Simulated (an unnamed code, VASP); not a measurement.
Two plane-wave programs on Li12YAl3H24 (a cell with a defect)

The input INCAR:

```
SYSTEM = Li12YAl3H24
ALGO = Fast
EDIFF = 1E-8
ENCUT = 520
GGA = PE
ISIF = 2
ISMEAR = -1
LASPH = .True.
LCHARG = .False.
LEFG = .True.
LREAL = Auto
LWAVE = .False.
NBANDS = 66
NELM = 100
PREC = Accurate
SIGMA = 0.01
```

The input KPOINTS:

```
k-points
0
Gamma
  3 3 3
  0 0 0
```

File POSCAR:

```
Li12YAl3H24
1.0
   -4.0355850000     -2.3299460861      6.3420000000
    4.0355850000     -2.3299460861      6.3420000000
    0.0000000000      4.6598921722      6.3420000000
Li Y Al H
12 1 3 24
Direct
    0.1879500000      0.8771500000      0.3715500000
    0.6879500000      0.3771500000      0.8715500000
    0.3715500000      0.1879500000      0.8771500000
    0.8715500000      0.6879500000      0.3771500000
    0.8771500000      0.3715500000      0.1879500000
    0.3771500000      0.8715500000      0.6879500000
    0.3120500000      0.6228500000      0.1284500000
    0.8120500000      0.1228500000      0.6284500000
    0.1284500000      0.3120500000      0.6228500000
    0.6284500000      0.8120500000      0.1228500000
    0.6228500000      0.1284500000      0.3120500000
    0.1228500000      0.6284500000      0.8120500000
    0.2500000000      0.2500000000      0.2500000000
    0.7500000000      0.7500000000      0.7500000000
    0.0000000000      0.0000000000      0.0000000000
    0.5000000000      0.5000000000      0.5000000000
    0.7170500000      0.5779500000      0.3560500000
    0.2170500000      0.0779500000      0.8560500000
    0.3560500000      0.7170500000      0.5779500000
    0.8560500000      0.2170500000      0.0779500000
    0.5779500000      0.3560500000      0.7170500000
    0.0779500000      0.8560500000      0.2170500000
    0.7829500000      0.9220500000      0.1439500000
    0.2829500000      0.4220500000      0.6439500000
    0.1439500000      0.7829500000      0.9220500000
    0.6439500000      0.2829500000      0.4220500000
    0.9220500000      0.1439500000      0.7829500000
    0.4220500000      0.6439500000      0.2829500000
    0.0368000000      0.1712000000      0.3770000000
    0.5368000000      0.6712000000      0.8770000000
    0.3770000000      0.0368000000      0.1712000000
    0.8770000000      0.5368000000      0.6712000000
    0.1712000000      0.3770000000      0.0368000000
    0.6712000000      0.8770000000      0.5368000000
    0.4632000000      0.3288000000      0.1230000000
    0.9632000000      0.8288000000      0.6230000000
    0.1230000000      0.4632000000      0.3288000000
    0.6230000000      0.9632000000      0.8288000000
    0.3288000000      0.1230000000      0.4632000000
    0.8288000000      0.6230000000      0.9632000000
```

Input for the unnamed code:

```yaml
crystal:
  lattice:
    - [-4.035585, -2.3299460861, 6.342]
    - [4.035585, -2.3299460861, 6.342]
    - [0.0, 4.6598921722, 6.342]
  atoms:
    - { symbol: Li, position: [0.18795, 0.87715, 0.37155] }
    - { symbol: Li, position: [0.68795, 0.37715, 0.87155] }
    - { symbol: Li, position: [0.37155, 0.18795, 0.87715] }
    - { symbol: Li, position: [0.87155, 0.68795, 0.37715] }
    - { symbol: Li, position: [0.87715, 0.37155, 0.18795] }
    - { symbol: Li, position: [0.37715, 0.87155, 0.68795] }
    - { symbol: Li, position: [0.31205, 0.62285, 0.12845] }
    - { symbol: Li, position: [0.81205, 0.12285, 0.62845] }
    - { symbol: Li, position: [0.12845, 0.31205, 0.62285] }
    - { symbol: Li, position: [0.62845, 0.81205, 0.12285] }
    - { symbol: Li, position: [0.62285, 0.12845, 0.31205] }
    - { symbol: Li, position: [0.12285, 0.62845, 0.81205] }
    - { symbol: "Y", position: [0.25, 0.25, 0.25] }
    - { symbol: Al, position: [0.75, 0.75, 0.75] }
    - { symbol: Al, position: [0.0, 0.0, 0.0] }
    - { symbol: Al, position: [0.5, 0.5, 0.5] }
    - { symbol: H, position: [0.71705, 0.57795, 0.35605] }
    - { symbol: H, position: [0.21705, 0.07795, 0.85605] }
    - { symbol: H, position: [0.35605, 0.71705, 0.57795] }
    - { symbol: H, position: [0.85605, 0.21705, 0.07795] }
    - { symbol: H, position: [0.57795, 0.35605, 0.71705] }
    - { symbol: H, position: [0.07795, 0.85605, 0.21705] }
    - { symbol: H, position: [0.78295, 0.92205, 0.14395] }
    - { symbol: H, position: [0.28295, 0.42205, 0.64395] }
    - { symbol: H, position: [0.14395, 0.78295, 0.92205] }
    - { symbol: H, position: [0.64395, 0.28295, 0.42205] }
    - { symbol: H, position: [0.92205, 0.14395, 0.78295] }
    - { symbol: H, position: [0.42205, 0.64395, 0.28295] }
    - { symbol: H, position: [0.0368, 0.1712, 0.377] }
    - { symbol: H, position: [0.5368, 0.6712, 0.877] }
    - { symbol: H, position: [0.377, 0.0368, 0.1712] }
    - { symbol: H, position: [0.877, 0.5368, 0.6712] }
    - { symbol: H, position: [0.1712, 0.377, 0.0368] }
    - { symbol: H, position: [0.6712, 0.877, 0.5368] }
    - { symbol: H, position: [0.4632, 0.3288, 0.123] }
    - { symbol: H, position: [0.9632, 0.8288, 0.623] }
    - { symbol: H, position: [0.123, 0.4632, 0.3288] }
    - { symbol: H, position: [0.623, 0.9632, 0.8288] }
    - { symbol: H, position: [0.3288, 0.123, 0.4632] }
    - { symbol: H, position: [0.8288, 0.623, 0.9632] }
kpoints:
  mp_grid: { grid: [3, 3, 3] }
scf:
  occupations: { method: fermi_dirac, width: 0.01 }
hamiltonian:
  xc: pbe
  pseudopotentials: { kind: paw }
output:
  forces: true
  stress: true
  populations: true
  efg:
    quadrupole_moments_barn: { Li: -0.0401, Al: 0.1466, H: 0.00285783 }
    contact_densities: true
```

Alike in both runs: task electric field gradients; functional PBE; k mesh 3 × 3 × 3; occupations fermi-dirac, width 0.01 eV; no spin polarisation.

|  | VASP | unnamed code |
| --- | --- | --- |
| version | VASP 6.6.1 | unnamed code |
| potentials or method | VASP PAW PBE potentials, release 64 (Li_sv, Y_sv, Al, H) | plane-wave PAW, scalar-relativistic |
| plane-wave cutoff (eV) | 520 | 420 |
| valence electrons in the cell | 80 | 80 |

VASP gave:

| Property | Result |
| --- | --- |
| gap on the k mesh at the Fermi level (eV) | 2.16 |
| rms of the force components (eV/Å) | 0.971 |
| Vzz of the field gradient on the site that differs most (V/Å²) | -56.5 |

Question: Which values does the unnamed code return?

Answer: gap on the k mesh at the Fermi level (eV): 2.16; rms of the force components (eV/Å): 0.974; Vzz of the field gradient on the site that differs most (V/Å²): -62.3.

Atom by atom the forces differ by 0.004 eV/Å (rms over components). The unnamed code warned: «gradients_without_spin_orbit».

 PBE gaps usually lie below the measured ones, often by a third to a half.

Time and hardware:

- unnamed code: 12 s of wall time on 1 thread of an Intel Xeon 6975P-C (Granite Rapids), started by `dft run input.yaml --threads 1 --pin off --max-ram 2560MiB --backend cpu --events-out ev --progress --plain --runs-dir out`.

Each run was timed once on a host shared with other jobs, which can slow it. A run may also have computed things that aren't shown. The unnamed code was a development build.
